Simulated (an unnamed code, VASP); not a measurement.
# GaSe: VASP beside the unnamed code

One calculation is typed for both programs; each brings its own data sets. How far apart do they land? The cell is taken from a series of runs on this material, whose earlier steps may have relaxed, scaled, displaced or heated it; both programs get it as it stands.

Main program and level: unnamed code; plane waves, with VASP 6.6.1 beside it; PBEsol with D3(BJ).

### 1. The structure

Symmetry: R3m, No. 160, trigonal system. Conventional cell: a = 3.710 Å, b = 3.710 Å, c = 23.089 Å, α = 90.00°, β = 90.00°, γ = 120.00°. Nearest to Ga lie 1 Ga at 2.41 Å and 3 Se at 2.44 Å. Se has 3 Ga at 2.44 Å nearest. Se has 3 Ga at 2.44 Å nearest. Farther neighbours and most contacts between anions are not listed.

Structure file:

```xyz
4
Lattice="1.8548 1.0709 7.6963 -1.8548 1.0709 7.6963 0.0000 -2.1418 7.6963" Properties=species:S:1:pos:R:3 pbc="T T T"
Ga    0.0000    0.0000   21.8783
Ga    0.0000    0.0000    1.2014
Se    0.0000    0.0000    5.3117
Se    0.0000    0.0000   10.0746
```

### 2. VASP: zone-centre phonons, PBEsol with D3(BJ)

Second derivatives magnify differences that forces hide, and they need a tight electronic threshold.

Lines of VASP's logs that name or quote its potential files are left out.

INCAR reads:

```
SYSTEM = GaSe
PREC = Accurate
ENCUT = 500
EDIFF = 1E-08
NELM = 120
ISMEAR = 0
SIGMA = 0.01
LREAL = .FALSE.
ALGO = Normal
GGA = PS
IVDW = 12
NBANDS = 25
LORBIT = 11
LWAVE = .FALSE.
LCHARG = .FALSE.
ISIF = 2
IBRION = 6
NFREE = 2
POTIM = 0.015
NSW = 1
LASPH = .TRUE.
GGA_COMPAT = .FALSE.
EFERMI = MIDGAP
KPAR = 2
```

POSCAR reads:

```
GaSe
1.0
    1.8548464981      1.0708961250      7.6962696875
   -1.8548464981      1.0708961250      7.6962696875
    0.0000000000     -2.1417922499      7.6962696875
Ga Se
2 2
Direct
    0.9475697991      0.9475697991      0.9475697991
    0.0520325611      0.0520325611      0.0520325611
    0.2300546451      0.2300546451      0.2300546451
    0.4363429947      0.4363429947      0.4363429947
```

KPOINTS reads:

```
Automatic mesh
0
Gamma
9 9 9
0 0 0
```

PAW data sets: Ga_d and Se (PBE family, release 64).

Command:

```bash
> mpirun -np 2 vasp_std
```

Numbers of over 12 decimals in the logs are rounded to 6 here.

Log:

```text
[banner, memory and clock lines left out]
running    2 mpi-ranks, on    1 nodes
 distrk:  each k-point on    1 cores,    2 groups
 distr:  one band on    1 cores,    1 groups

 POSCAR found type information on POSCAR GaSe
 POSCAR found :  2 types and       4 ions
|                                                                             |
|               ----> ADVICE to this user running VASP <----                  |
|                                                                             |
|     You enforced a specific xc type in the INCAR file but a different       |
|     [... a line on the potential file left out ...]
|     I HOPE YOU KNOW WHAT YOU ARE DOING!                                     |
|                                                                             |

 LDA part: xc-table for (Slater+PW92), standard interpolation
 POSCAR, INCAR and KPOINTS ok, starting setup
 FFT: planning ... GRIDC
 FFT: planning ... GRID_SOFT
 FFT: planning ... GRID
 WAVECAR not read
 entering main loop
       N       E                     dE             d eps       ncg     rms          rms(c)
DAV:   1     0.269807450854E+03    0.26981E+03   -0.17882E+04  4286   0.210E+03
DAV:   2     0.161560001856E+02   -0.25365E+03   -0.24713E+03  4690   0.453E+02
DAV:   3    -0.158419276028E+02   -0.31998E+02   -0.31411E+02  5442   0.131E+02
DAV:   4    -0.168649593054E+02   -0.10230E+01   -0.10207E+01  4837   0.252E+01
DAV:   5    -0.168859928658E+02   -0.21034E-01   -0.21020E-01  5457   0.340E+00    0.550E+00
DAV:   6    -0.166413245391E+02    0.24467E+00   -0.39602E-01  6144   0.132E+01    0.333E+00
DAV:   7    -0.165834992294E+02    0.57825E-01   -0.23192E-01  5266   0.383E+00    0.622E-01
DAV:   8    -0.165842242523E+02   -0.72502E-03   -0.31720E-02  4652   0.202E+00    0.326E-01
DAV:   9    -0.165843172745E+02   -0.93022E-04   -0.27058E-03  5276   0.527E-01    0.724E-02
DAV:  10    -0.165842450935E+02    0.72181E-04   -0.64505E-04  4716   0.260E-01    0.285E-02
DAV:  11    -0.165842823849E+02   -0.37291E-04   -0.13051E-04  5108   0.244E-01    0.166E-02
DAV:  12    -0.165842868098E+02   -0.44249E-05   -0.19630E-05  5588   0.138E-01    0.125E-02
DAV:  13    -0.165842882643E+02   -0.14546E-05   -0.71621E-06  5068   0.235E-02    0.479E-03
DAV:  14    -0.165842883189E+02   -0.54579E-07   -0.75948E-07  5148   0.191E-02    0.660E-04
DAV:  15    -0.165842883421E+02   -0.23167E-07   -0.10816E-07  5268   0.968E-03    0.289E-04
DAV:  16    -0.165842883537E+02   -0.11624E-07   -0.48548E-08  4268   0.456E-03    0.130E-04
DAV:  17    -0.165842883472E+02    0.64801E-08   -0.11497E-08  2585   0.190E-03
   1 F= -.17726078E+02 E0= -.17726078E+02  d E =0.000000E+00
[... from here on, the cycles between the ionic steps are left out ...]
   2 F= -.17725358E+02 E0= -.17725358E+02  d E =0.000000E+00
   3 F= -.17725358E+02 E0= -.17725358E+02  d E =0.000000E+00
   9 F= -.17724784E+02 E0= -.17724784E+02  d E =0.000000E+00
  10 F= -.17725322E+02 E0= -.17725322E+02  d E =0.000000E+00
  11 F= -.17725322E+02 E0= -.17725322E+02  d E =0.000000E+00
  12 F= -.17724797E+02 E0= -.17724797E+02  d E =0.000000E+00
  13 F= -.17725448E+02 E0= -.17725448E+02  d E =0.000000E+00
  14 F= -.17725341E+02 E0= -.17725341E+02  d E =0.000000E+00
  15 F= -.17725341E+02 E0= -.17725341E+02  d E =0.000000E+00
  16 F= -.17725476E+02 E0= -.17725476E+02  d E =0.000000E+00
 Finite differences progress:
  Degree of freedom:   8/  8
  Displacement:        1/  2
  Total:              15/ 16
 bond charge predicted
       N       E                     dE             d eps       ncg     rms          rms(c)
DAV:   1    -0.165804668751E+02    0.32504E-02   -0.76151E-01  5107   0.337E+00    0.248E-01
DAV:   2    -0.165830350100E+02   -0.25681E-02   -0.32672E-02  5120   0.127E+00    0.702E-02
DAV:   3    -0.165830218823E+02    0.13128E-04   -0.12300E-03  5411   0.304E-01    0.498E-02
DAV:   4    -0.165829940645E+02    0.27818E-04   -0.14051E-04  6026   0.421E-01    0.198E-02
DAV:   5    -0.165829902049E+02    0.38596E-05   -0.42582E-05  6177   0.881E-02    0.501E-03
DAV:   6    -0.165829905800E+02   -0.37511E-06   -0.18781E-05  5667   0.987E-02    0.373E-03
DAV:   7    -0.165829905567E+02    0.23249E-07   -0.16667E-06  5678   0.402E-02    0.235E-03
DAV:   8    -0.165829905339E+02    0.22781E-07   -0.61628E-07  5298   0.680E-03    0.113E-03
DAV:   9    -0.165829904777E+02    0.56291E-07   -0.87153E-08  5507   0.160E-02    0.233E-04
DAV:  10    -0.165829904717E+02    0.59790E-08   -0.28481E-08  3710   0.473E-03
  17 F= -.17724810E+02 E0= -.17724810E+02  d E =0.000000E+00
 Finite differences progress:
  Degree of freedom:   8/  8
  Displacement:        2/  2
  Total:              16/ 16
```

Hardware: 2 MPI ranks of Intel Xeon at 3.10GHz (Skylake/Cascade Lake), shared host.

OUTCAR, selected parts (step 2):

```text
ion  position               nearest neighbor table
   1  0.948  0.948  0.948-   2 2.41   3 2.44   3 2.44   3 2.44
   2  0.052  0.052  0.052-   1 2.41   4 2.44   4 2.44   4 2.44
   3  0.230  0.230  0.230-   1 2.44   1 2.44   1 2.44
   4  0.436  0.436  0.436-   2 2.44   2 2.44   2 2.44

  LATTYP: Found a trigonal (rhomboedric) cell.
 ALAT       =     7.9887321363
 COS(alpha) =     0.8921822596

 Subroutine GETGRP returns: Found  6 space group operations
 (whereof  6 operations were pure point group operations)

The static configuration has the point symmetry C_3v.

 Found     85 irreducible k-points:

   k-points           NKPTS =     85   k-points in BZ     NKDIM =     85   number of bands    NBANDS=     25

   dimension x,y,z NGX =    60 NGY =   60 NGZ =   60
   dimension x,y,z NGXF=   120 NGYF=  120 NGZF=  120

   ENCUT  =  500.0 eV  36.75 Ry    6.06 a.u.  14.57 14.57 14.57*2*pi/ulx,y,z

   NELECT =      38.0000    total number of electrons

 k-points in reciprocal lattice and weights: Automatic mesh
   0.00000000  0.00000000  0.00000000       0.001
   0.11111111 -0.00000000 -0.00000000       0.008
   0.22222222 -0.00000000  0.00000000       0.008
   0.33333333 -0.00000000 -0.00000000       0.008
   0.44444444 -0.00000000  0.00000000       0.008
   0.11111111  0.11111111 -0.00000000       0.008
   0.22222222  0.11111111 -0.00000000       0.016
   0.33333333  0.11111111  0.00000000       0.016
   0.44444444  0.11111111 -0.00000000       0.016
[...]
24       8.8639      0.00000
    ...

 k-point     3 :       0.2222   -0.0000    0.0000
  band No.  band energies     occupation
    ...
     15      -0.1190      2.00000
     16       1.5792      2.00000
     17       1.8236      2.00000
     18       1.9679      2.00000
     19       2.6748      2.00000
     20       5.9072      0.00000
     21       6.4680      0.00000
     22       8.1884      0.00000
     23       8.5861      0.00000
     24       8.6017      0.00000
    ...

 k-point     4 :       0.3333   -0.0000   -0.0000
  band No.  band energies     occupation
    ...
     15      -0.8700      2.00000
     16       1.4066      2.00000
     17       1.5092      2.00000
     18       1.5274      2.00000
     19       2.3462      2.00000
     20       5.2217      0.00000
     21       6.0200      0.00000
     22       7.7113      0.00000
     23       8.2493      0.00000
     24       8.7798      0.00000
    ...

 k-point     5 :       0.4444   -0.0000    0.0000
  band No.  band energies     occupation
    ...
     15      -0.5099      2.00000
     16       1.1764      2.00000
     17       1.1951      2.00000
     18       1.2668      2.00000
     19       1.9054      2.00000
     20       4.9723      0.00000
     21       5.8087      0.00000
     22       7.6567      0.00000
     23       7.8232      0.00000
     24       8.7917      0.00000
    ...

 Edisp (eV)   -1.14182

  Total       0.18240     0.18240     0.18200     0.00000     0.00000     0.00000
  in kB       3.18595     3.18595     3.17902     0.00000     0.00000     0.00000
  external pressure =        3.18 kB  Pullay stress =        0.00 kB

  energy-cutoff  :      500.00
  volume of cell :       91.72
      direct lattice vectors                 reciprocal lattice vectors
     1.854846498  1.070896125  7.696269688     0.269564085  0.155632897  0.043311026
    -1.854846498  1.070896125  7.696269688    -0.269564085  0.155632897  0.043311026
     0.000000000 -2.141792250  7.696269688     0.000000000 -0.311265795  0.043311026

 POSITION                                       TOTAL-FORCE (eV/Angst)
 -----------------------------------------------------------------------------------
      0.00000      0.00000     21.87826         0.000000      0.000000      0.024926
      0.00000      0.00000      1.20137         0.000000     -0.000000     -0.141364
      0.00000      0.00000      5.31169         0.000000     -0.000000     -0.031160
      0.00000      0.00000     10.05964         0.000000      0.000000      0.147598
 -----------------------------------------------------------------------------------
    total drift:                                0.000000     -0.000000      0.000184

  FREE ENERGIE OF THE ION-ELECTRON SYSTEM (eV)
  ---------------------------------------------------
  free  energy   TOTEN  =       -17.7248102137 eV

  energy  without entropy=      -17.7248102137  energy(sigma->0) =      -17.72481021

 Eigenvectors and eigenvalues of the dynamical matrix
 ----------------------------------------------------

   1 f  =    9.350392 THz    58.750248 2PiTHz  311.895520 cm-1    38.670099 meV
             X         Y         Z           dx          dy          dz
      0.000000  0.000000 21.878258     0.000000    0.000000    0.654522
      0.000000  0.000000  1.201370     0.000000   -0.000000   -0.648881
      0.000000  0.000000  5.311688     0.000000   -0.000000   -0.276963
      0.000000  0.000000 10.074640    -0.000000    0.000000    0.271745

   2 f  =    7.181907 THz    45.125252 2PiTHz  239.562629 cm-1    29.701967 meV
             X         Y         Z           dx          dy          dz
      0.000000  0.000000 21.878258     0.000000    0.000000    0.508945
      0.000000  0.000000  1.201370     0.000000    0.000000    0.521943
      0.000000  0.000000  5.311688    -0.000000   -0.000000   -0.489524
      0.000000  0.000000 10.074640    -0.000000   -0.000000   -0.478452

   3 f  =    6.502785 THz    40.858202 2PiTHz  216.909554 cm-1    26.893345 meV
             X         Y         Z           dx          dy          dz
      0.000000  0.000000 21.878258     0.620438   -0.000000   -0.000000
      0.000000  0.000000  1.201370     0.379610   -0.000000   -0.000000
      0.000000  0.000000  5.311688    -0.590952    0.000000    0.000000
      0.000000  0.000000 10.074640    -0.348896    0.000000    0.000000

   4 f  =    6.502785 THz    40.858202 2PiTHz  216.909554 cm-1    26.893345 meV
             X         Y         Z           dx          dy          dz
      0.000000  0.000000 21.878258    -0.000000   -0.620438    0.000000
      0.000000  0.000000  1.201370    -0.000000   -0.379610    0.000000
      0.000000  0.000000  5.311688     0.000000    0.590952   -0.000000
      0.000000  0.000000 10.074640     0.000000    0.348896   -0.000000

   5 f  =    6.367944 THz    40.010971 2PiTHz  212.411743 cm-1    26.335688 meV
             X         Y         Z           dx          dy          dz
      0.000000  0.000000 21.878258     0.366860   -0.000000    0.000000
      0.000000  0.000000  1.201370    -0.615528    0.000001    0.000000
      0.000000  0.000000  5.311688    -0.362182    0.000000   -0.000000
      0.000000  0.000000 10.074640     0.596123   -0.000001   -0.000000

   6 f  =    6.367944 THz    40.010971 2PiTHz  212.411743 cm-1    26.335688 meV
             X         Y         Z           dx          dy          dz
      0.000000  0.000000 21.878258     0.000000    0.366860   -0.000000
      0.000000  0.000000  1.201370    -0.000001   -0.615528    0.000000
      0.000000  0.000000  5.311688    -0.000000   -0.362182   -0.000000
      0.000000  0.000000 10.074640     0.000001    0.596123   -0.000000

   7 f  =    4.153722 THz    26.098608 2PiTHz  138.553268 cm-1    17.178408 meV
             X         Y         Z           dx          dy          dz
      0.000000  0.000000 21.878258    -0.000000   -0.000000   -0.279939
      0.000000  0.000000  1.201370     0.000000    0.000000    0.268669
      0.000000  0.000000  5.311688    -0.000000   -0.000000   -0.646554
      0.000000  0.000000 10.074640     0.000000    0.000000    0.656825

   8 f  =    1.694548 THz    10.647160 2PiTHz   56.524041 cm-1     7.008085 meV
             X         Y         Z           dx          dy          dz
      0.000000  0.000000 21.878258     0.497042    0.000012    0.000000
      0.000000  0.000000  1.201370    -0.491346   -0.000012    0.000000
      0.000000  0.000000  5.311688     0.505145    0.000013    0.000000
      0.000000  0.000000 10.074640    -0.506318   -0.000013    0.000000

   9 f  =    1.694548 THz    10.647160 2PiTHz   56.524041 cm-1     7.008085 meV
             X         Y         Z           dx          dy          dz
      0.000000  0.000000 21.878258    -0.000012    0.497042   -0.000000
      0.000000  0.000000  1.201370     0.000012   -0.491346    0.000000
      0.000000  0.000000  5.311688    -0.000013    0.505145   -0.000000
      0.000000  0.000000 10.074640     0.000013   -0.506318    0.000000

  10 f/i=    0.002846 THz     0.017881 2PiTHz    0.094927 cm-1     0.011769 meV
             X         Y         Z           dx          dy          dz
      0.000000  0.000000 21.878258    -0.000000   -0.000000    0.483952
      0.000000  0.000000  1.201370    -0.000000   -0.000000    0.484093
      0.000000  0.000000  5.311688    -0.000000   -0.000000    0.515390
      0.000000  0.000000 10.074640    -0.000000   -0.000000    0.515576

  11 f/i=    0.003776 THz     0.023724 2PiTHz    0.125945 cm-1     0.015615 meV
             X         Y         Z           dx          dy          dz
      0.000000  0.000000 21.878258     0.117055    0.468741    0.000000
      0.000000  0.000000  1.201370     0.117600    0.470926    0.000000
      0.000000  0.000000  5.311688     0.124588    0.498906    0.000000
      0.000000  0.000000 10.074640     0.125086    0.500903    0.000000

  12 f/i=    0.003776 THz     0.023724 2PiTHz    0.125945 cm-1     0.015615 meV
             X         Y         Z           dx          dy          dz
      0.000000  0.000000 21.878258    -0.468741    0.117055   -0.000000
      0.000000  0.000000  1.201370    -0.470926    0.117600   -0.000000
      0.000000  0.000000  5.311688    -0.498906    0.124588   -0.000000
      0.000000  0.000000 10.074640    -0.500903    0.125086   -0.000000

 ELASTIC MODULI CONTR FROM IONIC RELAXATION (kBar)
 Direction    XX          YY          ZZ          XY          YZ          ZX
 --------------------------------------------------------------------------------
 XX        -308.7289    -83.2657   -176.9774     -0.0000     23.5158     -0.0000
 YY         -83.2657   -308.7289   -176.9774      0.0000    -23.5158     -0.0000
 ZZ        -176.9774   -176.9774   -800.8126     -0.0000     -0.0000      0.0000
 XY          -0.0000      0.0000     -0.0000   -112.7316     -0.0000     23.5158
 YZ          23.5158    -23.5158     -0.0000     -0.0000   -360.6880      0.0000
 ZX          -0.0000     -0.0000      0.0000     23.5158      0.0000   -360.6870
 --------------------------------------------------------------------------------

 total charge
# of ion       s       p       d       tot
------------------------------------------
    1        0.899   0.777  10.000  11.675
    2        0.899   0.780  10.001  11.680
    3        1.472   2.358   0.035   3.865
    4        1.472   2.361   0.035   3.868
--------------------------------------------------
tot          4.741   6.275  20.071  31.087

[... 1 further part left out ...]
```

Levels, forces or a CONTCAR printed for this step are those of its last displaced cell, not of the structure at rest.

[end of part 1 of 2]

[Lines on the potential files, build, host, timing and source positions are cut from VASP's logs without a mark.]

[Logs are printed without paths, hosts, clocks, repeated set-up lines and the standing remarks that a program may print on its own settings, such as how far it seeks lower states.]

[Hosts, paths, dates, database ids (printed as entryN), source tags and the programs' standing remarks are cut or masked in the printed files.]

[VASP runs that did not converge can be left out without a line of their own.]
